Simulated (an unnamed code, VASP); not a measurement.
# Mo2C in two plane-wave programs

Aim: how closely do two programs agree when they are given the same cell, functional and k mesh? The cell is taken from a series of runs on this material, whose earlier steps may have relaxed, scaled, displaced or heated it; both programs get it as it stands.

Main program and level: unnamed code; plane waves, with VASP 6.6.1 beside it; BLYP with D3(BJ).

## (1) Set-up

It takes space group Pbcn (No. 60, orthorhombic). The conventional cell has a = 4.735 Å, b = 6.025 Å, c = 5.210 Å, α = 90.00°, β = 90.00°, γ = 90.00°. Mo has 3 C at 2.09 to 2.12 Å nearest. Nearest to C lie 6 Mo at 2.09 to 2.12 Å. Farther neighbours are not listed.

## (2) VASP: relaxation of cell and atoms, BLYP with D3(BJ)

The relaxed volume is the usual yardstick between codes: in a stiff, nearly cubic crystal its relative difference is about their pressure difference at one cell divided by the bulk modulus.

Lines of VASP's logs that name or quote its potential files are left out.

File INCAR:

```
SYSTEM = Mo2C
PREC = Accurate
ENCUT = 600
EDIFF = 1E-07
NELM = 120
ISMEAR = 0
SIGMA = 0.1
LREAL = .FALSE.
ALGO = Normal
GGA = B5
ALDAX = 1
AGGAX = 1
AGGAC = 1
ALDAC = 0
IVDW = 12
VDW_S6 = 1
VDW_S8 = 2.6996
VDW_A1 = 0.4298
VDW_A2 = 4.2359
NBANDS = 79
LASPH = .TRUE.
LORBIT = 11
LWAVE = .FALSE.
LCHARG = .FALSE.
ISIF = 3
IBRION = 2
NSW = 80
EDIFFG = -0.005
GGA_COMPAT = .FALSE.
NELMIN = 4
KPAR = 2
```

File POSCAR:

```
Mo2C
1.0
    4.7350000000      0.0000000000      0.0000000000
    0.0000000000      6.0250000000      0.0000000000
    0.0000000000      0.0000000000      5.2100000000
Mo C
8 4
Direct
    0.2450000000      0.1250000000      0.0830000000
    0.2550000000      0.3750000000      0.5830000000
    0.7450000000      0.3750000000      0.9170000000
    0.7550000000      0.1250000000      0.4170000000
    0.7550000000      0.8750000000      0.9170000000
    0.7450000000      0.6250000000      0.4170000000
    0.2550000000      0.6250000000      0.0830000000
    0.2450000000      0.8750000000      0.5830000000
    0.0000000000      0.3750000000      0.2500000000
    0.5000000000      0.1250000000      0.7500000000
    0.0000000000      0.6250000000      0.7500000000
    0.5000000000      0.8750000000      0.2500000000
```

File KPOINTS:

```
Automatic mesh
0
Gamma
6 6 6
0 0 0
```

The projector-augmented-wave data sets are Mo_sv and C (PBE family, release 64).

The run is started by

```console
> mpirun -np 2 vasp_std
```

Numbers of over 12 decimals in the logs are rounded to 6 here.

What it wrote:

```text
[banner, memory and clock lines left out]
running    2 mpi-ranks, on    1 nodes
 distrk:  each k-point on    1 cores,    2 groups
 distr:  one band on    1 cores,    1 groups

 POSCAR found type information on POSCAR MoC
 POSCAR found :  2 types and      12 ions
|                                                                             |
|               ----> ADVICE to this user running VASP <----                  |
|                                                                             |
|     You enforced a specific xc type in the INCAR file but a different       |
|     [... a line on the potential file left out ...]
|     I HOPE YOU KNOW WHAT YOU ARE DOING!                                     |
|                                                                             |

 LDA part: xc-table for (Slater(with rela. corr.)+VWN5), standard interpolation
 POSCAR, INCAR and KPOINTS ok, starting setup
 FFT: planning ... GRIDC
 FFT: planning ... GRID_SOFT
 FFT: planning ... GRID
 WAVECAR not read
 entering main loop
       N       E                     dE             d eps       ncg     rms          rms(c)
DAV:   1     0.170630209800E+04    0.17063E+04   -0.84551E+04 10136   0.190E+03
DAV:   2    -0.368651447147E+02   -0.17432E+04   -0.16895E+04 10808   0.562E+02
DAV:   3    -0.128267495100E+03   -0.91402E+02   -0.88147E+02 13517   0.118E+02
DAV:   4    -0.130533202189E+03   -0.22657E+01   -0.22311E+01 12200   0.151E+01
DAV:   5    -0.130589148709E+03   -0.55947E-01   -0.55775E-01 12606   0.220E+00    0.691E+01
DAV:   6    -0.111596540283E+03    0.18993E+02   -0.13758E+02 12181   0.347E+01    0.131E+01
DAV:   7    -0.111119199191E+03    0.47734E+00   -0.55312E+00 11714   0.764E+00    0.763E+00
DAV:   8    -0.111103544659E+03    0.15655E-01   -0.91662E-01 12050   0.266E+00    0.166E+00
DAV:   9    -0.111070053800E+03    0.33491E-01   -0.45924E-01 12705   0.163E+00    0.648E-01
DAV:  10    -0.111062324173E+03    0.77296E-02   -0.81564E-02 12282   0.819E-01    0.168E-01
DAV:  11    -0.111062075771E+03    0.24840E-03   -0.46576E-03 11970   0.228E-01    0.676E-02
DAV:  12    -0.111062128583E+03   -0.52813E-04   -0.39294E-04 11983   0.611E-02    0.261E-02
DAV:  13    -0.111062115174E+03    0.13409E-04   -0.71868E-05 12801   0.219E-02    0.372E-03
DAV:  14    -0.111062115884E+03   -0.70966E-06   -0.39321E-06 10432   0.595E-03    0.152E-03
DAV:  15    -0.111062115844E+03    0.39290E-07   -0.13645E-07  7288   0.140E-03
   1 F= -.12580656E+03 E0= -.12578782E+03  d E =-.125807E+03
[... from here on, the cycles between the ionic steps are left out ...]
   2 F= -.12583119E+03 E0= -.12581400E+03  d E =-.246289E-01
   5 F= -.12586481E+03 E0= -.12584760E+03  d E =-.121552E-01
   6 F= -.12587754E+03 E0= -.12586131E+03  d E =-.127335E-01
   7 F= -.12587864E+03 E0= -.12586274E+03  d E =-.138303E-01
   8 F= -.12587953E+03 E0= -.12586357E+03  d E =-.888555E-03
   9 F= -.12587953E+03 E0= -.12586357E+03  d E =-.888526E-03
  10 F= -.12587960E+03 E0= -.12586361E+03  d E =-.712615E-04
  11 F= -.12587963E+03 E0= -.12586365E+03  d E =-.990146E-04
  12 F= -.12587971E+03 E0= -.12586367E+03  d E =-.836942E-04
  13 F= -.12587972E+03 E0= -.12586366E+03  d E =-.888207E-04
 curvature:  -0.77 expect dE=-0.401E-04 dE for cont linesearch -0.935E-08
 trial: gam= 0.30631 g(F)=  0.373E-04 g(S)=  0.150E-04 ort = 0.182E-05 (trialstep = 0.810E+00)
 search vector abs. value=  0.789E-04
 bond charge predicted
       N       E                     dE             d eps       ncg     rms          rms(c)
DAV:   1    -0.111053033946E+03    0.21517E-02   -0.92025E-03 10126   0.488E-01    0.643E-02
DAV:   2    -0.111053008346E+03    0.25601E-04   -0.29062E-04 11433   0.836E-02    0.168E-02
DAV:   3    -0.111053003285E+03    0.50610E-05   -0.16441E-05 12361   0.176E-02    0.839E-03
DAV:   4    -0.111053003782E+03   -0.49729E-06   -0.25744E-06 12122   0.610E-03    0.333E-03
DAV:   5    -0.111053004211E+03   -0.42925E-06   -0.44555E-07  8570   0.206E-03    0.192E-03
DAV:   6    -0.111053004392E+03   -0.18052E-06   -0.59980E-08  6074   0.933E-04    0.536E-04
DAV:   7    -0.111053004431E+03   -0.38835E-07   -0.45491E-08  5693   0.562E-04
  14 F= -.12587974E+03 E0= -.12586367E+03  d E =-.226426E-04
 trial-energy change:   -0.000023  1 .order   -0.000023   -0.000043   -0.000003
 step:   0.8739(harm=  0.8739)  dis= 0.00071  next Energy=  -125.879739 (dE=-0.231E-04)
 reached required accuracy - stopping structural energy minimisation
```

Hardware: 2 MPI ranks of AMD EPYC 9R45 (Zen 5), shared host.

From OUTCAR (step 2):

```text
ion  position               nearest neighbor table
   1  0.245  0.125  0.083-   9 2.09  10 2.11  12 2.12   5 2.90   4 2.90   3 2.94   3 2.94   5 2.97
                             4 2.98   8 3.01   8 3.01   2 3.01   2 3.01   7 3.01   7 3.01
   2  0.255  0.375  0.583-  10 2.09   9 2.11  11 2.12   6 2.90   3 2.90   4 2.94   4 2.94   6 2.97
                             3 2.98   7 3.01   7 3.01   1 3.01   1 3.01   8 3.01   8 3.01
   3  0.745  0.375  0.917-  10 2.09   9 2.11  11 2.12   7 2.90   2 2.90   1 2.94   1 2.94   7 2.97
                             2 2.98   6 3.01   6 3.01   4 3.01   4 3.01   5 3.01   5 3.01
   4  0.755  0.125  0.417-   9 2.09  10 2.11  12 2.12   8 2.90   1 2.90   2 2.94   2 2.94   8 2.97
                             1 2.98   5 3.01   5 3.01   3 3.01   3 3.01   6 3.01   6 3.01
   5  0.755  0.875  0.917-  11 2.09  12 2.11  10 2.12   1 2.90   8 2.90   7 2.94   7 2.94   1 2.97
                             8 2.98   4 3.01   4 3.01   6 3.01   6 3.01   3 3.01   3 3.01
   6  0.745  0.625  0.417-  12 2.09  11 2.11   9 2.12   2 2.90   7 2.90   8 2.94   8 2.94   2 2.97
                             7 2.98   3 3.01   3 3.01   5 3.01   5 3.01   4 3.01   4 3.01
   7  0.255  0.625  0.083-  12 2.09  11 2.11   9 2.12   3 2.90   6 2.90   5 2.94   5 2.94   3 2.97
                             6 2.98   2 3.01   2 3.01   8 3.01   8 3.01   1 3.01   1 3.01
   8  0.245  0.875  0.583-  11 2.09  12 2.11  10 2.12   4 2.90   5 2.90   6 2.94   6 2.94   4 2.97
                             5 2.98   1 3.01   1 3.01   7 3.01   7 3.01   2 3.01   2 3.01
   9  0.000  0.375  0.250-   1 2.09   4 2.09   3 2.11   2 2.11   6 2.12   7 2.12
  10  0.500  0.125  0.750-   2 2.09   3 2.09   1 2.11   4 2.11   5 2.12   8 2.12
  11  0.000  0.625  0.750-   5 2.09   8 2.09   7 2.11   6 2.11   2 2.12   3 2.12
  12  0.500  0.875  0.250-   6 2.09   7 2.09   5 2.11   8 2.11   1 2.12   4 2.12

  LATTYP: Found a simple orthorhombic cell.
 ALAT       =     4.7350000000
 B/A-ratio  =     1.1003167899
 C/A-ratio  =     1.2724392819

 Subroutine GETGRP returns: Found  8 space group operations
 (whereof  2 operations were pure point group operations)

The static configuration has the point symmetry S_2 .
 The point group associated with its full space group is D_2h.

 Found     64 irreducible k-points:

   k-points           NKPTS =     64   k-points in BZ     NKDIM =     64   number of bands    NBANDS=     79

   dimension x,y,z NGX =    40 NGY =   48 NGZ =   42
   dimension x,y,z NGXF=    80 NGYF=   96 NGZF=   84

   ENCUT  =  600.0 eV  44.10 Ry    6.64 a.u.   9.46 12.03 10.41*2*pi/ulx,y,z

   NELECT =     128.0000    total number of electrons

 k-points in reciprocal lattice and weights: Automatic mesh
   0.00000000  0.00000000  0.00000000       0.005
   0.16666667  0.00000000  0.00000000       0.009
   0.33333333  0.00000000  0.00000000       0.009
   0.50000000  0.00000000  0.00000000       0.005
   0.00000000  0.16666667  0.00000000       0.009
   0.16666667  0.16666667  0.00000000       0.019
   0.33333333  0.16666667  0.00000000       0.019
   0.50000000  0.16666667  0.00000000       0.009
   0.00000000  0.33333333  0.00000000       0.009
[...]
0.33333333  0.50000000  0.50000000       0.009
   0.50000000  0.50000000  0.50000000       0.005

 Edisp (eV)  -14.82453

 average (electrostatic) potential at core
       1 -69.4405       2 -69.4405       3 -69.4405       4 -69.4405       5 -69.4405
       6 -69.4405       7 -69.4405       8 -69.4405       9 -42.4181      10 -42.4181
      11 -42.4181      12 -42.4181

 E-fermi :  12.7880

 k-point     1 :       0.0000    0.0000    0.0000
  band No.  band energies     occupation
    ...
     61      11.6861      2.00000
     62      11.7183      2.00000
     63      11.9872      2.00000
     64      12.1332      2.00000
     65      12.1608      2.00000
     66      13.3269      0.00000
     67      13.6468      0.00000
     68      13.6903      0.00000
     69      13.8855      0.00000
     70      13.9289      0.00000
    ...

 k-point     2 :       0.1667    0.0000    0.0000
  band No.  band energies     occupation
    ...
     61      11.4225      2.00000
     62      12.0956      2.00000
     63      12.3968      2.00000
     64      12.5107      1.99991
     65      12.8240      0.61054
     66      13.0817      0.00003
     67      13.3814      0.00000
     68      13.6982      0.00000
     69      13.9540      0.00000
     70      13.9565      0.00000
    ...

 k-point     3 :       0.3333    0.0000    0.0000
  band No.  band energies     occupation
    ...
     60      11.1083      2.00000
     61      11.5383      2.00000
     62      12.2890      2.00000
     63      12.4914      1.99997
     64      12.5670      1.99822
     65      13.1450      0.00000
     66      13.2456      0.00000
     67      13.4082      0.00000
     68      13.4647      0.00000
     69      13.6490      0.00000
    ...

 Edisp (eV)  -14.82673

  Total      -0.01576     0.01881     0.03608     0.00000     0.00000    -0.00000
  in kB      -0.17073     0.20374     0.39093     0.00000     0.00000    -0.00000
  external pressure =        0.14 kB  Pullay stress =        0.00 kB

  energy-cutoff  :      600.00
  volume of cell :      147.88
      direct lattice vectors                 reciprocal lattice vectors
     4.711687949  0.000000000 -0.000000000     0.212238164  0.000000000  0.000000000
     0.000000000  6.029350239  0.000000000     0.000000000  0.165855351  0.000000000
    -0.000000000  0.000000000  5.205559848     0.000000000  0.000000000  0.192102296

 POSITION                                       TOTAL-FORCE (eV/Angst)
 -----------------------------------------------------------------------------------
      1.14078      0.72726      0.40967         0.001201     -0.001719      0.000956
      1.21507      2.28742      3.01245        -0.001201      0.001719      0.000956
      3.49662      2.28742      4.79589         0.001201      0.001719     -0.000956
      3.57091      0.72726      2.19311        -0.001201     -0.001719     -0.000956
      3.57091      5.30209      4.79589        -0.001201      0.001719     -0.000956
      3.49662      3.74193      2.19311         0.001201     -0.001719     -0.000956
      1.21507      3.74193      0.40967        -0.001201     -0.001719      0.000956
      1.14078      5.30209      3.01245         0.001201      0.001719      0.000956
     -0.00000      2.27654      1.30139        -0.000000     -0.001613     -0.000000
      2.35584      0.73813      3.90417         0.000000      0.001613     -0.000000
     -0.00000      3.75281      3.90417         0.000000      0.001613     -0.000000
      2.35584      5.29122      1.30139        -0.000000     -0.001613     -0.000000
 -----------------------------------------------------------------------------------
    total drift:                                0.000000      0.000000      0.000000

  FREE ENERGIE OF THE ION-ELECTRON SYSTEM (eV)
  ---------------------------------------------------
  free  energy   TOTEN  =      -125.8797383146 eV

  energy  without entropy=     -125.8475938321  energy(sigma->0) =     -125.86366607

 reached required accuracy - stopping structural energy minimisation

 total charge
# of ion       s       p       d       tot
------------------------------------------
    1        2.324   6.234   4.009  12.566
    2        2.324   6.234   4.009  12.566
    3        2.324   6.234   4.009  12.566
    4        2.324   6.234   4.009  12.566
    5        2.324   6.234   4.009  12.566
    6        2.324   6.234   4.009  12.566
    7        2.324   6.234   4.009  12.566
    8        2.324   6.234   4.009  12.566
    9        0.897   1.614   0.000   2.511
   10        0.897   1.614   0.000   2.511
   11        0.897   1.614   0.000   2.511
   12        0.897   1.614   0.000   2.511
--------------------------------------------------
tot         22.179  56.326  32.073 110.577

[... 3 further parts left out ...]
```

Dispersion corrections of this kind ignore metallic screening and tend to overbind metals. The run keeps the 8 symmetry operations of its start, so it cannot find a distortion of lower symmetry.

(Part 1 of 2 ends here.)

[Lines on the potential files, build, host, timing and source positions are cut from VASP's logs without a mark.]

[Logs are printed without paths, hosts, clocks, repeated set-up lines and the standing remarks that a program may print on its own settings, such as how far it seeks lower states.]

[Hosts, paths, dates, database ids (printed as entryN), source tags and the programs' standing remarks are cut or masked in the printed files.]

[VASP runs that did not converge can be left out without a line of their own.]
